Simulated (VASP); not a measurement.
LaC2: relaxation of cell and atoms with PBEsol

Crystal: LaC2.

```
La C
1.0
    -1.93950    1.93950    3.27658
     1.93950   -1.93950    3.27658
     1.93950    1.93950   -3.27658
La C
1 2
Direct
  0.00000 0.00000 0.00000
  0.40116 0.40116 0.00000
  0.59884 0.59884 0.00000
```

```yaml
Program: VASP 6.6.1
Task: relaxation of cell and atoms
Functional: PBEsol
Potentials_or_basis: VASP PAW PBE potentials, release 64 (La, C)
Cutoff: 520 eV
k_mesh: 4 × 4 × 4
Occupations: gaussian, width 0.1 eV
Spin: no spin polarisation
Further_INCAR_settings: ALGO = Normal; EDIFF = 1e-07; IBRION = 2; EDIFFG = -0.002; NSW = 80; ISIF = 3
```

| Quantity | Value |
| --- | --- |
| Energy gained by relaxing | 0.0 meV/atom |
| Ionic steps | 3 |
| Pressure after relaxing | 0.0 GPa |
| Band gap on the k mesh | none (metal or under the smearing width) |

Final structure:
```xyz
3
Lattice="-1.9395 1.9395 3.2767 1.9395 -1.9395 3.2767 1.9395 1.9395 -3.2767" Properties=species:S:1:pos:R:3 pbc="T T T"
La    0.0000    0.0000    0.0000
C     0.0000    0.0000    2.6289
C     0.0000    0.0000    3.9244
```

Levels at points of the mesh, in eV from the Fermi level:
```tsv
k point	band 8	band 9	band 10	band 11	band 12	band 13
(0.00, 0.00, 0.00)	-3.28	-3.28	-0.26	-0.26	0.35	1.96
(0.50, 0.00, 0.00)	-4.76	-2.34	0.97	1.48	2.13	2.59
(0.50, 0.50, 0.00)	-3.58	-3.11	-2.50	2.23	2.33	2.38
(0.50, 0.50, 0.50)	-3.46	-2.74	-0.91	2.41	2.45	2.47
```

It took 15 s on 1 thread of Intel(R) Xeon(R) 6975P-C (Granite Rapids), on a shared host, peak memory 0.18 GiB.

Caveat: the k mesh is coarse (spacing up to 0.57 Å⁻¹), so the values aren't converged; the PAW data sets were made with another functional, which shifts forces and pressure a little. The run has no spin-orbit coupling, so splittings on La are missing.
